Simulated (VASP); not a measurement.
# A VASP study of B2Ru (SCAN): structure first, properties next

Aim: relax B2Ru with SCAN, compute its properties on that cell and hold them against experiment. The steps: relaxing cell and atoms (SCAN), density, ELF and potential (SCAN), bands along the symmetry lines (SCAN), total and projected DOS (SCAN), zone-centre phonons (SCAN) and independent-particle dielectric function (SCAN). The start is a cell from a database of measured crystal structures.

Main program and level: VASP 6.6.1; SCAN; plane waves and PAW (B, Ru_pv).

**What experiment says.**

For RuB2, orthorhombic layered, puckered boron honeycomb (polycrystal, earlier reported value), “Possible multigap Type-I superconductivity in the layered Boride RuB2” (2017, arxiv:1709.06954) quotes earlier work: lattice constant a (a, experimental column) 4.6448 Å [Experimental cell used as the starting point for relaxation; its source and temperature …]; lattice constant b (b, experimental column) 2.86515 Å [Experimental cell used as the starting point for relaxation; its source and temperature …]; lattice constant c (c, experimental column) 4.04561 Å [Experimental cell used as the starting point for relaxation; its source and temperature …].

Report form: the programs' logs are mostly left out.

### 1. Starting point

Before any relaxation, the start is as follows. Symmetry: Pmmn, No. 59, orthorhombic system. Conventional cell: a = 2.865 Å, b = 4.645 Å, c = 4.045 Å, α = 90.00°, β = 90.00°, γ = 90.00°. Nearest to B lie 3 B at 1.77 to 1.90 Å and 4 Ru at 2.16 to 2.25 Å. Nearest to Ru lie 8 B at 2.16 to 2.25 Å. Farther neighbours are not listed.

Structure file:

```xyz
6
Lattice="2.8650 0.0000 0.0000 0.0000 4.6450 0.0000 0.0000 0.0000 4.0450" Properties=species:S:1:pos:R:3 pbc="T T T"
B     0.0000    3.7578    1.4602
B     0.0000    0.8872    1.4602
B     1.4325    1.4353    2.5848
B     1.4325    3.2097    2.5848
Ru    0.0000    0.0000    3.4350
Ru    1.4325    2.3225    0.6100
```

### 2. Relaxing cell and atoms (SCAN)

The start need not lie at this functional's minimum. ISIF = 3 frees volume, shape and positions, and EDIFFG sets the threshold on forces and stress at which the search stops. SCAN adds the kinetic-energy density; it is numerically more delicate than r2SCAN.

File INCAR:

```
SYSTEM = B2Ru
PREC = Accurate
ENCUT = 420
EDIFF = 1E-06
NELM = 100
ISMEAR = 0
SIGMA = 0.05
LREAL = .FALSE.
ALGO = Normal
METAGGA = SCAN
LASPH = .TRUE.
NBANDS = 26
LORBIT = 11
LWAVE = .FALSE.
LCHARG = .FALSE.
KPAR = 4
IBRION = 2
NSW = 60
ISIF = 3
EDIFFG = -0.01
```

File POSCAR:

```
B2Ru
1.0
    2.8650000000      0.0000000000      0.0000000000
    0.0000000000      4.6450000000      0.0000000000
    0.0000000000      0.0000000000      4.0450000000
B Ru
4 2
Direct
    0.0000000000      0.8090000000      0.3610000000
    0.0000000000      0.1910000000      0.3610000000
    0.5000000000      0.3090000000      0.6390000000
    0.5000000000      0.6910000000      0.6390000000
    0.0000000000      0.0000000000      0.8492000000
    0.5000000000      0.5000000000      0.1508000000
```

File KPOINTS:

```
Automatic mesh
0
Gamma
8 5 6
0 0 0
```

PAW data sets: B and Ru_pv (PBE family, release 64).

The run is started by

```sh
mpirun -np 4 vasp_std
```

Wall time 3 min (4 MPI ranks of Intel Xeon 6975P-C (Granite Rapids), shared host); peak memory 0.73 GiB; 12 min of CPU time.

The k-mesh is coarse for a metal. The PAW data sets were made with PBE, which is usual practice but a small mismatch for other functionals. The run keeps the 8 symmetry operations of its start, so it cannot find a distortion of lower symmetry.

The steps of the relaxation:

```
step  energy less that of the first step (eV)  largest force (eV/Å)  pressure (GPa)  volume (Å³)
   1                                   0.0000                0.5618           -3.61        53.83
   2                                   0.0070                0.8063            7.66        52.27
   3                                  -0.0257                0.2051            1.43        53.09
   4                                  -0.0302                0.0655           -0.75        53.43
   5                                  -0.0306                0.0672           -0.24        53.35
   6                                  -0.0324                0.0277           -0.05        53.32
   7                                  -0.0328                0.0244            0.12        53.30
   8                                  -0.0329                0.0054           -0.20        53.35
   9                                  -0.0329                0.0110           -0.11        53.33
  10                                  -0.0329                0.0091           -0.10        53.33
```

```
conventional cell, symmetrised  before  after  change
                         a (Å)   2.865  2.866  +0.0 %
                         b (Å)   4.645  4.621  -0.5 %
                         c (Å)   4.045  4.027  -0.5 %
              volume (Å³/atom)    8.97   8.89  -0.9 %
```

The atoms that moved most (Å, as changes of fractional coordinates times the final cell):

```
atom     dx      dy      dz  length
  B4  0.000   0.025  -0.006   0.026
  B3  0.000  -0.025  -0.006   0.026
  B1  0.000  -0.025   0.006   0.026
  B2  0.000   0.025   0.006   0.026
 Ru6  0.000   0.000   0.008   0.008
 Ru5  0.000   0.000  -0.008   0.008
```

Final coordinates:

```cif
data_structure
_symmetry_space_group_name_H-M 'P 1'
_symmetry_Int_Tables_number 1
_cell_length_a 2.8662
_cell_length_b 4.6212
_cell_length_c 4.0266
_cell_angle_alpha 90.000
_cell_angle_beta 90.000
_cell_angle_gamma 90.000
_cell_volume 53.33
loop_
_atom_site_label
_atom_site_type_symbol
_atom_site_fract_x
_atom_site_fract_y
_atom_site_fract_z
_atom_site_occupancy
B1 B 0.00000 0.80358 0.36244 1
B2 B 0.00000 0.19642 0.36244 1
B3 B 0.50000 0.30358 0.63756 1
B4 B 0.50000 0.69642 0.63756 1
Ru5 Ru 0.00000 0.00000 0.84723 1
Ru6 Ru 0.50000 0.50000 0.15277 1
```

Numbers from this step:

```
electrons                       : 40
bands                           : 26
irreducible k-points            : 60
symmetry operations             : 8
free energy (TOTEN)             : -101.2872 eV
energy at zero smearing         : -101.2864 eV
Fermi energy                    : 10.73 eV
pressure                        : -0.09626 GPa
metallic                        : yes
SCF cycles over all ionic steps : 79
```

It ends with a largest force of 0.009 eV/Å and a pressure of -0.10 GPa. The volume lies -0.9 % from that of the database's start, which holds the thermal and zero-point expansion of its experiment.

### 3. Density, ELF and potential (SCAN)

A single point on the relaxed cell gives a clean self-consistent state, with density, ELF and potential written out.

Changes to INCAR since step 2:

```diff
@@ -14,7 +14,5 @@
 LWAVE = .FALSE.
-LCHARG = .FALSE.
-KPAR = 4
-IBRION = 2
-NSW = 60
-ISIF = 3
-EDIFFG = -0.01
+LCHARG = .TRUE.
+ISIF = 2
+LELF = .TRUE.
+LVHAR = .TRUE.
```

File POSCAR:

```
B2Ru
1.0
    2.8662184053      0.0000000000      0.0000000000
    0.0000000000      4.6212330436      0.0000000000
    0.0000000000      0.0000000000      4.0266209349
B Ru
4 2
Direct
    0.0000000000      0.8035815410      0.3624403514
    0.0000000000      0.1964184590      0.3624403514
    0.5000000000      0.3035815410      0.6375596486
    0.5000000000      0.6964184590      0.6375596486
    0.0000000000      0.0000000000      0.8472324051
    0.5000000000      0.5000000000      0.1527675949
```

KPOINTS is that of step 2.

The run is started by

```sh
mpirun -np 4 vasp_std
```

Wall time 34 s (4 MPI ranks); peak memory 0.51 GiB; 2.2 min of CPU time.

Numbers from this step:

| Property | Result |
| --- | --- |
| SCF cycles | 14 |
| bands | 28 |
| free energy (TOTEN) | -101.2859 eV |
| energy at zero smearing | -101.2851 eV |
| pressure | -0.1285 GPa |

Valence electrons inside each PAW sphere by angular momentum. Sphere charges, by row:

```
atom  s (e)  p (e)  d (e)  tot (e)
  B1  0.695  1.199      0    1.894
  B2  0.695  1.199      0    1.894
  B3  0.695  1.199      0    1.894
  B4  0.695  1.199      0    1.894
 Ru5  0.376   6.42   6.14    12.94
 Ru6  0.376   6.42   6.14    12.94
```

Electrostatic potential energy in the bc plane at fractional x = 0.000, with atoms of B and Ru within 0.2 Å of it. With pseudopotentials it is smooth inside the atoms' cores, unlike the true potential.

Ten even steps from '0' (-62 eV) to '9' (3 eV), each cell a mean:
```
01489999999620
00389999999620
01489999999620
23699999999852
77889999999887
87668999987668
85665899975657
85885899966966
86556899985557
98778999998778
77899999999987
24799999999853
```
Columns run along b (4.6 Å; values clipped at the 3rd and 97th percentile), rows up along c (4.0 Å). Atoms in or near the plane, at fractional coordinates: B at (0.80, 0.36), B at (0.20, 0.36), Ru at (0.00, 0.85).

ELF in the bc plane at fractional x = 0.000, with atoms of B and Ru within 0.2 Å of it. It is the smooth field of the valence electrons, not physical close to the nuclei.

Ten even steps from '_' (0.02) to '@' (0.84), each cell a mean:
```
::====::::::......::::--==--
__--++--::........::::==++..
..--==--::..______::::--==::
==--------..______::------==
----++**==::____..--++++==--
********++--..__..==++******
@@##--..====::..--==--..==%%
@@**____==++--::==++::__::%%
@@%%====##**==--++##**--**@@
##########++==--==**########
----==++++==------==++++==--
==--::::----::--::----::--==
```
Columns run along b (4.6 Å), rows up along c (4.0 Å). Atoms in or near the plane, at fractional coordinates: B at (0.80, 0.36), B at (0.20, 0.36), Ru at (0.00, 0.85).

Valence density in the bc plane at fractional x = 0.000, with atoms of B and Ru within 0.2 Å of it. It is the smooth field of the valence electrons, not physical close to the nuclei.

Values in e/Å³, 12 rows by 14 columns, each cell a mean:
```
6.6 4.7 1.8 0.5 0.2 0.2 0.1 0.1 0.2 0.2 0.3 0.8 2.9 5.7
7.9 6.2 2.6 0.6 0.2 0.1 0.1 0.1 0.1 0.2 0.3 1.1 4.0 7.2
6.7 4.8 1.9 0.5 0.2 0.1 0.1 0.1 0.1 0.2 0.3 0.9 3.0 5.8
3.1 2.0 0.9 0.4 0.3 0.2 0.1 0.1 0.1 0.2 0.3 0.6 1.3 2.6
0.8 0.7 0.6 0.5 0.3 0.2 0.1 0.1 0.1 0.2 0.4 0.5 0.6 0.8
0.6 0.7 0.7 0.6 0.4 0.3 0.2 0.1 0.2 0.3 0.5 0.7 0.7 0.6
0.7 0.7 0.6 0.6 0.5 0.4 0.2 0.2 0.3 0.4 0.6 0.6 0.7 0.7
0.7 0.7 0.5 0.4 0.6 0.5 0.3 0.3 0.4 0.5 0.6 0.4 0.6 0.8
0.7 0.7 0.7 0.7 0.6 0.5 0.4 0.3 0.4 0.6 0.7 0.7 0.7 0.7
0.6 0.6 0.6 0.6 0.5 0.4 0.3 0.3 0.4 0.4 0.5 0.6 0.6 0.6
0.8 0.6 0.5 0.4 0.3 0.3 0.3 0.3 0.3 0.3 0.4 0.4 0.5 0.7
2.6 1.6 0.7 0.3 0.2 0.2 0.2 0.2 0.2 0.2 0.3 0.4 1.0 2.1
```
Columns run along b (4.6 Å), rows up along c (4.0 Å). Atoms in or near the plane, at fractional coordinates: B at (0.80, 0.36), B at (0.20, 0.36), Ru at (0.00, 0.85).

In this run the pressure is -0.13 GPa, small enough to go on.

### 4. Bands along the symmetry lines (SCAN)

The mesh alone shows little of the dispersion and can miss band extrema, so KPOINTS_OPT adds a path through the symmetry points after the self-consistent cycle.

File INCAR:

```
SYSTEM = B2Ru
PREC = Accurate
ENCUT = 420
EDIFF = 1E-06
NELM = 100
ISMEAR = 0
SIGMA = 0.05
LREAL = .FALSE.
ALGO = Normal
METAGGA = SCAN
LASPH = .TRUE.
NBANDS = 36
LORBIT = 11
LWAVE = .FALSE.
LCHARG = .FALSE.
KPAR = 4
```

POSCAR is that of step 3.

KPOINTS is that of step 3.

File KPOINTS_OPT:

```
Line mode
16
Line-mode
Reciprocal
  0.00000000   0.00000000   0.00000000 GAMMA
 -0.50000000   0.00000000   0.00000000 X

 -0.50000000   0.00000000   0.00000000 X
 -0.50000000   0.00000000  -0.50000000 S

 -0.50000000   0.00000000  -0.50000000 S
  0.00000000   0.00000000  -0.50000000 Y

  0.00000000   0.00000000  -0.50000000 Y
  0.00000000   0.00000000   0.00000000 GAMMA

  0.00000000   0.00000000   0.00000000 GAMMA
  0.00000000  -0.50000000   0.00000000 Z

  0.00000000  -0.50000000   0.00000000 Z
 -0.50000000  -0.50000000   0.00000000 U

 -0.50000000  -0.50000000   0.00000000 U
 -0.50000000  -0.50000000  -0.50000000 R

 -0.50000000  -0.50000000  -0.50000000 R
  0.00000000  -0.50000000  -0.50000000 T

  0.00000000  -0.50000000  -0.50000000 T
  0.00000000  -0.50000000   0.00000000 Z

  0.00000000   0.00000000  -0.50000000 Y
  0.00000000  -0.50000000  -0.50000000 T

 -0.50000000  -0.50000000   0.00000000 U
 -0.50000000   0.00000000   0.00000000 X

 -0.50000000   0.00000000  -0.50000000 S
 -0.50000000  -0.50000000  -0.50000000 R
```

The run is started by

```sh
mpirun -np 4 vasp_std
```

Run time: 76 s. Hardware: 4 MPI ranks; peak memory 0.94 GiB.

Spin-orbit coupling is off here; it would split degenerate levels.

This step gave:

```yaml
bands: 36
pressure: -0.1121 GPa
```

Electronic bands along the path, in eV, zero at the Fermi level; # counts the bands kept:

```
          point     #9    #10    #11    #12    #13    #14   #15   #16
              Γ  -3.21  -2.42  -2.05  -1.31  -0.04   1.87  4.24  4.37
0.53 of the way  -3.69  -2.97  -1.44   0.22   0.68   1.52  2.88  3.67
              X  -2.45  -2.45   0.52   0.52   1.78   1.78  1.80  1.80
0.53 of the way  -3.51  -3.51   0.41   0.41   0.73   0.73  1.12  1.12
              S  -3.29  -3.29  -0.29  -0.29  -0.19  -0.19  1.08  1.08
0.47 of the way  -3.47  -3.41  -1.49  -1.43  -0.61   0.85  1.18  3.84
              Y  -2.78  -2.74  -2.16  -2.08  -0.73   0.89  2.94  4.28
0.47 of the way  -3.88  -2.25  -2.06  -1.91   0.60   1.37  2.81  4.31
              Γ  -3.21  -2.42  -2.05  -1.31  -0.04   1.87  4.24  4.37
0.53 of the way  -3.31  -2.62  -2.29  -2.21   1.31   1.62  3.62  3.65
              Z  -3.07  -3.07  -2.54  -2.54   2.39   2.39  2.67  2.67
0.53 of the way  -3.56  -3.56  -1.81  -1.81   1.48   1.48  3.69  3.69
              U  -4.00  -4.00  -0.42  -0.42   1.52   1.52  3.59  3.59
0.47 of the way  -3.80  -3.80  -1.08  -1.08   0.91   0.91  2.69  2.69
              R  -3.43  -3.43  -2.73  -2.73   0.90   0.90  1.12  1.12
0.53 of the way  -3.60  -3.60  -2.18  -2.18   0.50   0.50  2.14  2.14
              T  -2.91  -2.91  -1.58  -1.58   0.36   0.36  2.78  2.78
0.47 of the way  -3.63  -3.63  -1.93  -1.93   1.39   1.39  2.75  2.75
              Z  -3.07  -3.07  -2.54  -2.54   2.39   2.39  2.67  2.67
      jump to Y  -2.78  -2.74  -2.16  -2.08  -0.73   0.89  2.94  4.28
0.47 of the way  -2.89  -2.68  -2.40  -1.48  -0.24   0.96  2.84  3.59
              T  -2.91  -2.91  -1.58  -1.58   0.36   0.36  2.78  2.78
      jump to U  -4.00  -4.00  -0.42  -0.42   1.52   1.52  3.59  3.59
0.47 of the way  -3.02  -3.02  -0.18  -0.18   1.44   1.44  3.28  3.28
              X  -2.45  -2.45   0.52   0.52   1.78   1.78  1.80  1.80
      jump to S  -3.29  -3.29  -0.29  -0.29  -0.19  -0.19  1.08  1.08
```

Of the projections kept (B, Ru), the largest for each band there; the rest of the weight can lie on other orbitals:

```
point       #9      #10      #11      #12      #13      #14      #15      #16
    Γ  Ru 0.71  Ru 0.81  Ru 0.97  Ru 0.96  Ru 0.60  Ru 0.80  Ru 0.58   B 0.67
    X   B 0.63   B 0.63  Ru 0.96  Ru 0.96  Ru 0.80  Ru 0.80  Ru 0.80  Ru 0.80
    S  Ru 0.83  Ru 0.83  Ru 0.77  Ru 0.77  Ru 0.75  Ru 0.75  Ru 0.92  Ru 0.92
    Y  Ru 0.62  Ru 0.73  Ru 1.00  Ru 0.93   B 0.52  Ru 0.62  Ru 0.60   B 0.57
    Γ  Ru 0.71  Ru 0.81  Ru 0.97  Ru 0.96  Ru 0.60  Ru 0.80  Ru 0.58   B 0.67
    Z   B 0.52   B 0.52  Ru 0.96  Ru 0.96  Ru 0.63  Ru 0.63  Ru 0.58  Ru 0.58
```

There is no gap at this level.

### 5. Total and projected DOS (SCAN)

A density of states needs more k-points than a total energy; ISMEAR = -5 takes tetrahedra, and LORBIT projects the states on the PAW spheres. The mesh is finer than in the run before.

Changes to INCAR since step 4:

```diff
@@ -5,3 +5,3 @@
 NELM = 100
-ISMEAR = 0
+ISMEAR = -5
 SIGMA = 0.05
@@ -16 +16,2 @@
 KPAR = 4
+NEDOS = 2001
```

POSCAR is that of step 4.

File KPOINTS:

```
Automatic mesh
0
Gamma
11 7 8
0 0 0
```

The run is started by

```sh
mpirun -np 4 vasp_std
```

Elapsed: 70 s, on 4 MPI ranks; peak memory 0.99 GiB.

With tetrahedra the forces and stress of a metal are not exact derivatives of the energy.

Numbers from this step:

| Item | Value |
| --- | --- |
| SCF cycles | 16 |
| irreducible k-points | 120 |
| free energy (TOTEN) | -101.2811 eV |
| Fermi energy | 10.67 eV |
| pressure | -0.1009 GPa |
| DOS at the Fermi level | 1.029 states/eV/cell |

The density of states has structure finer than the step of the table below, so its rows give means over 0.5 eV, whole bins alone (the curve runs from -12.0 to 6.81 eV). Peaks (eV: height): total -5.94: 3.79, -5.35: 4.74, -4.16: 5.14, -3.57: 5.81; Ru d -5.35: 2.34, -4.16: 2.74, -3.47: 2.99, 0.78: 2.05; B p -5.94: 0.819, -5.35: 1.06, -4.16: 1.03, -3.57: 1.18; Ru p -4.16: 0.208, -3.57: 0.365, 2.56: 0.0776, 5.53: 0.0884; B s -10.69: 0.427, -8.81: 0.535, 4.04: 0.0979, 5.13: 0.301.

States under -12.0 eV and over 6.8 eV are left out. Table of density of states by energy, zero at the Fermi level; means over each step; values in states/eV/cell:

```
energy (eV)  total   Ru d    B p    Ru p      B s     Ru s
      -11.5  0.992  0.108  0.107  0.0350    0.382   0.0501
      -11.0  0.998  0.139  0.117  0.0327    0.370   0.0401
      -10.5   1.07  0.180  0.134  0.0317    0.377   0.0362
      -10.0  0.997  0.186  0.133  0.0300    0.323   0.0350
       -9.5  0.799  0.149  0.108  0.0267    0.236   0.0401
       -9.0   1.59  0.340  0.248  0.0557    0.415   0.0585
       -8.5   1.70  0.418  0.254  0.0571    0.422   0.0702
       -8.0   1.50  0.438  0.240  0.0419    0.294   0.0712
       -7.5   2.00  0.617  0.397  0.0515    0.230    0.142
       -7.0   1.85  0.656  0.382  0.0457    0.159    0.111
       -6.5   2.58   1.14  0.567  0.0512    0.108    0.111
       -6.0   3.29   1.54  0.729  0.0813    0.104    0.105
       -5.5   3.86   1.87  0.865   0.123    0.107   0.0687
       -5.0   3.73   1.88  0.760   0.130   0.0898   0.0616
       -4.5   4.39   2.24  0.874   0.182   0.0729   0.0621
       -4.0   4.10   2.22  0.796   0.161   0.0446   0.0321
       -3.5   5.15   2.64  0.984   0.301   0.0667   0.0320
       -3.0   2.75   1.42  0.529   0.171   0.0373   0.0168
       -2.5   1.58   1.01  0.236  0.0549   0.0115  0.00530
       -2.0   2.40   1.79  0.252  0.0375   0.0120  0.00760
       -1.5   2.14   1.59  0.222  0.0398   0.0110  0.00628
       -1.0   1.19  0.830  0.144  0.0327  0.00847  0.00383
       -0.5  0.997  0.679  0.134  0.0266  0.00842  0.00714
        0.0   1.13  0.677  0.216  0.0276   0.0142   0.0206
        0.5   2.52   1.44  0.532  0.0614   0.0461   0.0360
        1.0   2.64   1.59  0.493  0.0542   0.0710   0.0357
        1.5   2.49   1.48  0.471  0.0619   0.0771   0.0233
        2.0   1.61  0.920  0.317  0.0542   0.0514  0.00895
        2.5   1.82  0.915  0.449  0.0684   0.0567  0.00866
        3.0   1.46  0.669  0.389  0.0631   0.0553  0.00665
        3.5   1.33  0.560  0.373  0.0594   0.0603  0.00766
        4.0   1.36  0.545  0.410  0.0444   0.0768   0.0160
        4.5  0.408  0.152  0.101  0.0135   0.0479  0.00854
        5.0   2.07  0.718  0.484  0.0766    0.262   0.0549
        5.5   2.26  0.716  0.575  0.0850    0.280   0.0519
        6.0   2.11  0.657  0.558  0.0675    0.247   0.0635
        6.5   1.34  0.330  0.369  0.0413    0.163   0.0333
```

The finer mesh and the other smearing move the Fermi level by -0.06 eV from the 8×5×6 run, one measure of the sampling error in the zero of the bands above. Of the states within 0.3 eV of the Fermi level, the largest shares in the PAW spheres are Ru d 59 % and B p 20 %. The rest lies in smaller channels or between the spheres.

### 6. Zone-centre phonons (SCAN)

Zone-centre modes test whether the atoms sit at a minimum within this cell. IBRION = 6 takes the force constants from differences of forces between displaced cells, so the forces must be tight.

File INCAR:

```
SYSTEM = B2Ru
PREC = Accurate
ENCUT = 420
EDIFF = 1E-08
NELM = 100
ISMEAR = 1
SIGMA = 0.2
LREAL = .FALSE.
ALGO = Normal
METAGGA = SCAN
LASPH = .TRUE.
NBANDS = 26
LORBIT = 11
LWAVE = .FALSE.
LCHARG = .FALSE.
KPAR = 4
IBRION = 6
NFREE = 2
POTIM = 0.015
ISIF = 2
NSW = 1
```

POSCAR is that of step 5.

File KPOINTS:

```
Automatic mesh
0
Gamma
10 7 8
0 0 0
```

The run is started by

```sh
mpirun -np 4 vasp_std
```

Elapsed: 13 min, on 4 MPI ranks; peak memory 1.9 GiB.

The last energy, forces, stress and levels in OUTCAR belong to the last displaced cell, not to the cell of POSCAR.

Numbers from this step:

```
bands                     : 26
pressure of the cell      : -0.1343 GPa
largest force of the cell : 0.06418 eV/Å
```

The modes at Γ (shares of kinetic energy by element, %):

```
mode  frequency (cm⁻¹)  symmetry  B %  Ru %
   1              -4.8  acoustic   18    82
   2              -3.7  acoustic   17    83
   3              -0.7  acoustic   18    82
   4             138.6        Bg    1    99
   5             210.8        Bg    2    98
   6             286.5        Ag    3    97
   7             430.2        Bu   87    13
   8             434.3        Bu   82    18
   9             455.4        Au  100     0
  10             567.8        Bg   98     2
  11             573.7        Bu   84    16
  12             617.3        Bg  100     0
  13             649.1        Bg   99     1
  14             652.1        Bu   96     4
  15             657.7        Ag   98     2
  16             695.8        Bg  100     0
  17             706.2        Ag  100     0
  18             837.5        Bu   98     2
```

Displacements in mode 4 (138.6 cm⁻¹), the largest set to 1:
```
B1   0.16  0.00  0.00
B2   0.16  0.00  0.00
B3  -0.16  0.00  0.00
B4  -0.16  0.00  0.00
Ru5 -1.00  0.00  0.00
Ru6  1.00  0.00  0.00
```

Displacements in mode 18 (837.5 cm⁻¹), the largest set to 1:
```
B1   0.00  1.00  0.33
B2   0.00 -1.00  0.33
B3   0.00 -1.00  0.33
B4   0.00  1.00  0.33
Ru5  0.00  0.00 -0.07
Ru6  0.00  0.00 -0.07
```

The three acoustic modes lie within 4.8 cm⁻¹ of zero, and all others are real. By the characters of their eigenvectors the optical modes sort into (cm⁻¹) Raman active: Bg 139, Bg 211, Ag 286, Bg 568, Bg 617, Bg 649, Ag 658, Bg 696, Ag 706; infrared active: Bu 430, Bu 434, Bu 574, Bu 652, Bu 837; silent: Au 455. B labels carry no number here, since it depends on the setting of the axes. With a centre of inversion no mode is active in both.

[end of part 1 of 2]

[Lines on the potential files, build, host, timing and source positions are cut from VASP's logs without a mark.]

[Logs are printed without paths, hosts, clocks, repeated set-up lines and the standing remarks that a program may print on its own settings, such as how far it seeks lower states.]

[Hosts, paths, dates, database ids (printed as entryN), source tags and the programs' standing remarks are cut or masked in the printed files.]

[A measured line is paired with the nearest computed mode of its activity, which favours agreement.]

[In band tables of VASP the shares of atoms and orbitals are scaled to a sum of 1 inside the atoms' spheres.]
